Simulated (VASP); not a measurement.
# YN (Fm-3m) in VASP: further runs

The runs below take YN through G0W0 quasiparticle levels, Berry-phase polarisation, with PBE, LDA.

All numbers are computed with VASP 6.6.1; they aren't measurements. Logs are shortened: lines on timing, memory, paths and dates and some standing lists are left out, and cuts for length are marked.

### 1 The crystal as given

Symmetry: Fm-3m, No. 225, cubic system. The conventional cell has a = 4.877 Å, b = 4.877 Å, c = 4.877 Å, α = 90.00°, β = 90.00°, γ = 90.00°. Y (site symmetry m-3m) is surrounded by 6 N at 2.44 Å. Around N (site symmetry m-3m) lie 6 Y at 2.44 Å.

### 2 G0W0 quasiparticle levels, PBE

File POSCAR:

```
YN
1.0
    0.0000000000      2.4385000000      2.4385000000
    2.4385000000      0.0000000000      2.4385000000
    2.4385000000      2.4385000000      0.0000000000
Y N
1 1
Direct
    0.0000000000      0.0000000000      0.0000000000
    0.5000000000      0.5000000000      0.5000000000
```

File INCAR.step1:

```
ALGO = Normal
EDIFF = 1E-8
ENCUT = 450
GGA = PE
ISMEAR = 0
LASPH = T
LCHARG = F
LREAL = F
LWAVE = T
NELM = 60
PREC = Accurate
SIGMA = 0.01
```

File INCAR.step2:

```
ALGO = Exact
EDIFF = 1E-8
ENCUT = 450
GGA = PE
ISMEAR = 0
ISTART = 1
LASPH = T
LCHARG = F
LOPTICS = T
LREAL = F
LWAVE = T
NBANDS = 77
NELM = 1
PREC = Accurate
SIGMA = 0.01
```

File INCAR.step3:

```
ALGO = EVGW0
EDIFF = 1E-8
ENCUT = 450
ENCUTGW = 100
GGA = PE
ISMEAR = 0
ISTART = 1
LASPH = T
LCHARG = F
LREAL = F
LWAVE = F
NBANDS = 77
NBANDSGW = 16
NELMGW = 1
NOMEGA = 48
PREC = Accurate
PRECFOCK = Fast
SIGMA = 0.01
```

File KPOINTS:

```
k-points
0
Gamma
  3 3 3
```

Potentials or basis: VASP PAW PBE potentials, release 64 (Y_sv_GW, N_GW).

The run is started by

```bash
cat potpaw_PBE.64/Y_sv_GW/POTCAR potpaw_PBE.64/N_GW/POTCAR > POTCAR
cp INCAR.step1 INCAR
mpirun -np 1 vasp_std > vasp.out
cp INCAR.step2 INCAR
mpirun -np 1 vasp_std > vasp.out
cp INCAR.step3 INCAR
mpirun -np 1 vasp_std > vasp.out
```

OUTCAR:

```text
EDIFF = 1E-8
   ENCUT = 450
   ENCUTGW = 100
   GGA = PE
   ISMEAR = 0
   ISTART = 1
   LASPH = T
   LREAL = F
   NELMGW = 1
   PREC = Accurate
   PRECFOCK = Fast

 Found      4 irreducible k-points:

 Following reciprocal coordinates:
            Coordinates               Weight
  0.000000  0.000000  0.000000      1.000000
  0.333333  0.000000  0.000000      8.000000
  0.333333  0.333333  0.000000      6.000000
 -0.333333  0.333333  0.000000     12.000000
   k-points           NKPTS =      4   k-points in BZ     NKDIM =     27   number of bands    NBANDS=     77
   number of dos      NEDOS =    301   number of ions     NIONS =      2
   total plane-waves  NPLWV =  13824
   dimension x,y,z NGX =    24 NGY =   24 NGZ =   24
   dimension x,y,z NGXF=    48 NGYF=   48 NGZF=   48
   ions per type =               1   1
   NGX,Y,Z   is equivalent  to a cutoff of  11.57, 11.57, 11.57 a.u.
   NGXF,Y,Z  is equivalent  to a cutoff of  23.14, 23.14, 23.14 a.u.
 SYSTEM =  unknown system
   PREC   = accura    normal or accurate (medium, high low for compatibility)
   ISTART =      1    job   : 0-new  1-cont  2-samecut
   ICHARG =      0    charge: 1-file 2-atom 10-const
   ISPIN  =      1    spin polarized calculation?
   LNONCOLLINEAR =      F non collinear calculations
   LSORBIT =      F    spin-orbit coupling
   LASPH  =      T    aspherical Exc in radial PAW
   ENCUT  =  450.0 eV  33.07 Ry    5.75 a.u.   5.96  5.96  5.96*2*pi/ulx,y,z
   NELM   =     60;   NELMIN=  2; NELMDL=  0     # of ELM steps
   EDIFF  = 0.1E-07   stopping-criterion for ELM
   LREAL  =      F    real-space projection
   EDIFFG = 0.1E-06   stopping-criterion for IOM
   NSW    =      0    number of steps for IOM
   IBRION =     -1    ionic relax: 0-MD 1-quasi-New 2-CG
   NFREE  =      0    steps in history (QN), initial steepest desc. (CG)
   ISIF   =      0    stress and relaxation
   ISYM   =      3    0-nonsym 1-usesym 2-fastsym
   POTIM  = 0.5000    time-step for ionic-motion
   TEBEG  =    0.0;   TEEND  =   0.0 temperature during run
   PSTRESS=    0.0 pullay stress
   NELECT =      16.0000    total number of electrons
   NUPDOWN=      -1.0000    fix difference up-down
   EMIN   =  10.00;   EMAX   =-10.00  energy-range for DOS
   EFERMI =   0.00;   METHOD = LEGACY
   ISMEAR =     0;   SIGMA  =   0.01  broadening in eV -4-tet -1-fermi 0-gaus
   EFERMI_NEDOS =   21; number of points for ismear=-14 and -15
   IALGO  =     38    algorithm
   IMIX   =      4    mixing-type and parameters
     AMIX     =   0.40;   BMIX     =  1.00
     AMIX_MAG =   1.60;   BMIX_MAG =  1.00
  volume/ion in A,a.u.               =      14.50        97.85
  Fermi-wavevector in a.u.,A,eV,Ry     =   1.342710  2.537353 24.529520  1.802869
  Thomas-Fermi vector in A             =   2.470842
   LORBIT       =      0    0 simple, 1 ext, 2 COOP (PROOUT), +10 PAW based schemes
   GGA     = PE    functional components
   LHFCALC =     T    Hartree Fock is set to
   PRECFOCK=fast      Normal, Fast or Accurate (Low or Medium for compatibility)
   ENCUT4O =  -1.0   cutoff for four orbital integrals eV
   NKREDX  =     1    reduce k-point grid by
   NKREDY  =     1    reduce k-point grid by
   NKREDZ  =     1    reduce k-point grid by
   AEXX    =    1.0000 exact exchange contribution
   HFSCREEN=    0.0000 screening length (either q_TF or 0.3 A-1)
   HFSCREENC=   0.0000 screening length for correlation (either q_TF or 0.3 A-1)
   ENCUTFOCK=  -1.0 apply spherical cutoff to Coloumb kernel
   IVDW    =     0    specifies the selected vdW correction
   LEPSILON=     F    determine dielectric tensor
   LRPA    =     F    only Hartree local field effects (RPA)
   LRPAFORCE           =     F    calculate RPA forces
   ENCUTGW             = 100.0    cutoff for response function in eV
   ENCUTGWSOFT         =  80.0    soft cutoff for Coulomb kernel in GW response function in eV
   ENCUTLF             =  -1.0    cutoff for local field effects
   NELMGW              =     1    number of iterations in solving QP/BSE equation
   NELMHF              =     1    number of iterations in the inner HF iteration
   NKREDLFX            =     1    NKREDLFY  =   1   NKREDLFZ  =   1
 non-spin polarized calculation
 Gauss-broadening in eV      SIGMA  =   0.01
  energy-cutoff  :      450.00
  volume of cell :       29.00
 maximum number of plane-waves:       634
  NGX = 14; NGY = 14; NGZ = 14
   NGX = 11   NGY = 11   NGZ = 11
 maximum number of plane-waves:        72
 NGX is ok and might be reduce to    14

 QP shifts <psi_nk| G(iteration)W_0 |psi_nk>: iteration 1
 for sc-GW calculations column KS-energies equals QP-energies in previous step
 and V_xc(KS)=  KS-energies - (<T + V_ion + V_H > + <T+V_H+V_ion>^1  + <V_x>^1)

 k-point   1 :       0.0000    0.0000    0.0000
  band No.  KS-energies  QP-energies   sigma(KS)   V_xc(KS)     V^pw_x(r,r')   Z            occupation Imag(sigma)

      1     -33.1403     -33.9632     -20.5529     -19.2364     -31.8877       0.6251       2.0000       1.4044
      2     -12.7957     -13.9597     -19.8247     -18.2226     -25.4885       0.7266       2.0000       0.5518
      3     -12.7957     -13.9597     -19.8247     -18.2226     -25.4885       0.7266       2.0000       0.5518
      4     -12.7957     -13.9597     -19.8247     -18.2226     -25.4885       0.7266       2.0000       0.5518
      5      -5.0720      -5.7807     -16.9672     -15.8803     -25.0804       0.6520       2.0000       1.1541
      6       7.8537       7.8036     -16.5730     -16.5049     -20.0026       0.7349       2.0000       0.2560
      7       7.8537       7.8036     -16.5730     -16.5049     -20.0026       0.7349       2.0000       0.2560
      8       7.8537       7.8036     -16.5730     -16.5049     -20.0026       0.7349       2.0000       0.2560
      9      10.8105      11.3710     -11.5830     -12.3052      -6.4931       0.7762       0.0000      -0.2598
     10      10.8105      11.3710     -11.5830     -12.3052      -6.4931       0.7762       0.0000      -0.2598
     11      10.8105      11.3710     -11.5830     -12.3052      -6.4931       0.7762       0.0000      -0.2598
     12      11.9885      12.3494     -11.5021     -11.9661      -6.7181       0.7777       0.0000      -0.2464
     13      12.8113      13.6102     -12.8581     -13.8824      -7.9722       0.7800       0.0000      -0.2425
     14      12.8113      13.6102     -12.8581     -13.8824      -7.9722       0.7800       0.0000      -0.2425
     15      18.5421      18.4949      -8.2041      -8.1455      -2.3117       0.8063       0.0000      -0.7015
     16      31.1484      32.7266     -12.1079     -14.1054      -5.5387       0.7901       0.0000      -1.3048

 k-point   2 :       0.3333    0.0000    0.0000
  band No.  KS-energies  QP-energies   sigma(KS)   V_xc(KS)     V^pw_x(r,r')   Z            occupation Imag(sigma)

      1     -33.0482     -33.8739     -20.6253     -19.3143     -31.9280       0.6298       2.0000       1.4044
      2     -13.6801     -14.7859     -18.9941     -17.4476     -25.2607       0.7150       2.0000       0.7970
      3     -12.8603     -14.0263     -19.7696     -18.1648     -25.4267       0.7266       2.0000       0.5410
      4     -12.8603     -14.0263     -19.7696     -18.1648     -25.4267       0.7266       2.0000       0.5410
      5      -3.7379      -4.4466     -18.0805     -17.0622     -25.6066       0.6959       2.0000       1.0221
      6       4.4756       4.1016     -14.0148     -13.5029     -17.6055       0.7305       2.0000       0.3780
      7       5.9416       5.7571     -15.3632     -15.1091     -18.8774       0.7261       2.0000       0.3048
      8       5.9416       5.7571     -15.3632     -15.1091     -18.8774       0.7261       2.0000       0.3048
      9      11.9935      12.5072     -11.9199     -12.5896      -6.9706       0.7670       0.0000      -0.2883
     10      12.9997      13.7461     -12.4466     -13.4313      -6.9128       0.7579       0.0000      -0.3385
     11      12.9997      13.7461     -12.4466     -13.4313      -6.9128       0.7579       0.0000      -0.3385
     12      15.0480      15.6299     -12.5431     -13.3058      -7.3804       0.7629       0.0000      -0.3803
     13      16.5106      17.6220     -14.5404     -16.0242      -9.0516       0.7490       0.0000      -0.3802
     14      16.5106      17.6220     -14.5404     -16.0242      -9.0516       0.7490       0.0000      -0.3802
     15      21.7567      22.4521     -11.4740     -12.3662      -5.0945       0.7794       0.0000      -0.8694
     16      23.8627      24.4829     -10.7206     -11.4881      -4.5627       0.8081       0.0000      -0.8403

 k-point   3 :       0.3333    0.3333    0.0000
  band No.  KS-energies  QP-energies   sigma(KS)   V_xc(KS)     V^pw_x(r,r')   Z            occupation Imag(sigma)

      1     -33.0191     -33.8482     -20.6534     -19.3409     -31.9419       0.6317       2.0000       1.4110
      2     -13.5139     -14.6714     -19.1768     -17.5638     -25.2122       0.7176       2.0000       0.7154
      3     -13.0458     -14.2115     -19.6270     -18.0101     -25.3779       0.7209       2.0000       0.5918
      4     -13.0458     -14.2115     -19.6270     -18.0101     -25.3779       0.7209       2.0000       0.5918
      5      -4.3725      -5.0664     -17.6108     -16.5809     -25.4921       0.6738       2.0000       1.0942
      6       5.3481       5.0236     -15.0741     -14.6266     -18.8404       0.7251       2.0000       0.3371
      7       7.3371       7.2134     -16.1621     -15.9939     -19.5764       0.7350       2.0000       0.2606
      8       7.3371       7.2134     -16.1621     -15.9939     -19.5764       0.7350       2.0000       0.2606
      9       8.3778       8.6600     -10.6878     -11.0499      -6.1330       0.7793       0.0000      -0.2163
     10      14.0359      14.9719     -13.2981     -14.5076      -8.1815       0.7739       0.0000      -0.2713
     11      14.0810      14.7392     -12.4528     -13.3093      -7.2621       0.7686       0.0000      -0.2977
     12      14.7523      15.6868     -13.3166     -14.5711      -7.4299       0.7450       0.0000      -0.4316
     13      14.7523      15.6868     -13.3166     -14.5711      -7.4299       0.7450       0.0000      -0.4316
     14      18.1951      19.2437     -14.1870     -15.5993      -8.1307       0.7425       0.0000      -0.5995
     15      22.4395      23.0791     -11.2065     -12.0201      -5.1258       0.7861       0.0000      -0.6660
     16      24.3138      24.9261     -10.8470     -11.6246      -4.5165       0.7874       0.0000      -0.8521

 k-point   4 :      -0.3333    0.3333    0.0000
  band No.  KS-energies  QP-energies   sigma(KS)   V_xc(KS)     V^pw_x(r,r')   Z            occupation Imag(sigma)

      1     -32.9879     -33.8185     -20.6775     -19.3688     -31.9563       0.6347       2.0000       1.4116
      2     -13.5386     -14.6674     -19.1436     -17.5697     -25.2671       0.7172       2.0000       0.7406
      3     -13.4134     -14.5946     -19.3095     -17.6667     -25.2020       0.7190       2.0000       0.6712
      4     -12.9876     -14.1539     -19.6705     -18.0557     -25.3788       0.7223       2.0000       0.5654
      5      -3.9481      -4.6332     -17.9501     -16.9502     -25.6596       0.6852       2.0000       1.0522
      6       5.0113       4.6796     -14.4031     -13.9479     -17.9221       0.7288       2.0000       0.3414
      7       6.1095       5.9290     -15.6530     -15.4048     -19.2422       0.7271       2.0000       0.3028
      8       6.1843       5.9004     -15.1124     -14.7260     -18.4953       0.7350       2.0000       0.2808
      9      11.3309      11.8797     -12.2835     -13.0003      -7.5121       0.7656       0.0000      -0.2648
     10      13.3489      14.1075     -13.1643     -14.1796      -7.9779       0.7472       0.0000      -0.3371
     11      14.1590      14.9763     -12.6244     -13.7132      -6.7830       0.7506       0.0000      -0.3968
     12      15.3306      16.3047     -13.7118     -14.9964      -8.2873       0.7583       0.0000      -0.3306
     13      17.3265      18.5571     -14.9483     -16.6048      -9.1847       0.7429       0.0000      -0.4372
     14      20.1011      20.7518     -11.7138     -12.5574      -5.7358       0.7714       0.0000      -0.5746
     15      20.7814      21.5760     -12.1250     -13.1565      -5.7811       0.7703       0.0000      -0.8197
     16      20.8203      21.6252     -12.4133     -13.4698      -6.0424       0.7618       0.0000      -0.7800
```

Wall time 26 s (1 thread of AMD EPYC 9R14 (Zen 4), shared host); peak memory 0.15 GiB.

The run converged, but some of its settings lie outside the range that counts as converged, so its numbers aren't taken as properties of the crystal.

Results:

```
Band gap on the k mesh, mean-field level : 0.52 eV, indirect (least direct gap 1.04 eV)
Quasiparticle gap                        : 0.86 eV
Least direct quasiparticle gap           : 1.45 eV
```

Caveat: the k mesh is coarse (spacing up to 0.74 Å⁻¹), so the values aren't converged; bands, screening cutoff and mesh are small and nothing is extrapolated, so the quasiparticle values aren't converged; an odd mesh through Γ misses points on the zone boundary, where band edges often lie.

### 3 G0W0 quasiparticle levels, PBE

POSCAR is that of step 2.

INCAR.step1 is that of step 2.

INCAR.step2 is that of step 2.

INCAR.step3: that of step 2 with these lines changed.

```diff
@@ -3,3 +3,3 @@
 ENCUT = 450
-ENCUTGW = 100
+ENCUTGW = 150
 GGA = PE
```

KPOINTS is that of step 2.

Potentials or basis: VASP PAW PBE potentials, release 64 (Y_sv_GW, N_GW).

The run is started by

```bash
cat potpaw_PBE.64/Y_sv_GW/POTCAR potpaw_PBE.64/N_GW/POTCAR > POTCAR
cp INCAR.step1 INCAR
mpirun -np 1 vasp_std > vasp.out
cp INCAR.step2 INCAR
mpirun -np 1 vasp_std > vasp.out
cp INCAR.step3 INCAR
mpirun -np 1 vasp_std > vasp.out
```

OUTCAR:

```text
EDIFF = 1E-8
   ENCUT = 450
   ENCUTGW = 150
   GGA = PE
   ISMEAR = 0
   ISTART = 1
   LASPH = T
   LREAL = F
   NELMGW = 1
   PREC = Accurate
   PRECFOCK = Fast

 Found      4 irreducible k-points:

 Following reciprocal coordinates:
            Coordinates               Weight
  0.000000  0.000000  0.000000      1.000000
  0.333333  0.000000  0.000000      8.000000
  0.333333  0.333333  0.000000      6.000000
 -0.333333  0.333333  0.000000     12.000000
[... 60 lines left out ...]
   ENCUTLF             =  -1.0    cutoff for local field effects
   NELMGW              =     1    number of iterations in solving QP/BSE equation
   NELMHF              =     1    number of iterations in the inner HF iteration
   NKREDLFX            =     1    NKREDLFY  =   1   NKREDLFZ  =   1
 non-spin polarized calculation
 Gauss-broadening in eV      SIGMA  =   0.01
  energy-cutoff  :      450.00
  volume of cell :       29.00
 maximum number of plane-waves:       634
  NGX = 14; NGY = 14; NGZ = 14
   NGX = 11   NGY = 11   NGZ = 11
 maximum number of plane-waves:       129

 QP shifts <psi_nk| G(iteration)W_0 |psi_nk>: iteration 1
 for sc-GW calculations column KS-energies equals QP-energies in previous step
 and V_xc(KS)=  KS-energies - (<T + V_ion + V_H > + <T+V_H+V_ion>^1  + <V_x>^1)

 k-point   1 :       0.0000    0.0000    0.0000
  band No.  KS-energies  QP-energies   sigma(KS)   V_xc(KS)     V^pw_x(r,r')   Z            occupation Imag(sigma)

      1     -33.1403     -33.9392     -20.5230     -19.2364     -31.8877       0.6210       2.0000       1.4531
      2     -12.7957     -14.0016     -19.8881     -18.2226     -25.4885       0.7240       2.0000       0.5518
      3     -12.7957     -14.0016     -19.8881     -18.2226     -25.4885       0.7240       2.0000       0.5518
      4     -12.7957     -14.0016     -19.8881     -18.2226     -25.4885       0.7240       2.0000       0.5518
      5      -5.0720      -5.8292     -17.0499     -15.8803     -25.0804       0.6474       2.0000       1.1906
      6       7.8537       7.7369     -16.6645     -16.5049     -20.0026       0.7317       2.0000       0.2528
[... 55 lines left out ...]
      2     -13.5386     -14.6972     -19.1922     -17.5697     -25.2671       0.7141       2.0000       0.7488
      3     -13.4134     -14.6266     -19.3610     -17.6667     -25.2020       0.7161       2.0000       0.6738
      4     -12.9876     -14.1939     -19.7320     -18.0557     -25.3788       0.7197       2.0000       0.5657
      5      -3.9481      -4.7025     -18.0529     -16.9502     -25.6596       0.6842       2.0000       1.0984
      6       5.0113       4.6588     -14.4331     -13.9479     -17.9221       0.7266       2.0000       0.3415
[... 8 lines left out ...]
     15      20.7814      21.5719     -12.1347     -13.1565      -5.7811       0.7737       0.0000      -0.8314
     16      20.8203      21.6080     -12.4373     -13.4698      -6.0424       0.7629       0.0000      -0.7881
```

OUTCAR.step1:

```text
EDIFF = 1E-8
   ENCUT = 450
   GGA = PE
   ISMEAR = 0
   LASPH = T
[... 166 lines left out ...]
 -----------------------------------------------------------------------------------
      0.00000      0.00000      0.00000        -0.000000     -0.000000      0.000000
      2.43850      2.43850      2.43850         0.000000      0.000000     -0.000000
 -----------------------------------------------------------------------------------
    total drift:                                0.000000     -0.000000     -0.000000

  FREE ENERGIE OF THE ION-ELECTRON SYSTEM (eV)
  ---------------------------------------------------
  free  energy   TOTEN  =       -20.1566940511 eV

  energy  without entropy=      -20.1566940511  energy(sigma->0) =      -20.15669405
```

Wall time 27 s (1 thread of AMD EPYC 9R14 (Zen 4), shared host); peak memory 0.15 GiB.

The run converged, but some of its settings lie outside the range that counts as converged, so its numbers aren't taken as properties of the crystal.

What came out:

| Property | Result |
| --- | --- |
| Band gap on the k mesh, mean-field level | 0.52 eV, indirect (least direct gap 1.04 eV) |
| Quasiparticle gap | 0.95 eV |
| Least direct quasiparticle gap | 1.53 eV |

Caveat: the k mesh is coarse (spacing up to 0.74 Å⁻¹), so the values aren't converged; bands, screening cutoff and mesh are small and nothing is extrapolated, so the quasiparticle values aren't converged; an odd mesh through Γ misses points on the zone boundary, where band edges often lie.

(Part 1 of 2 ends here.)
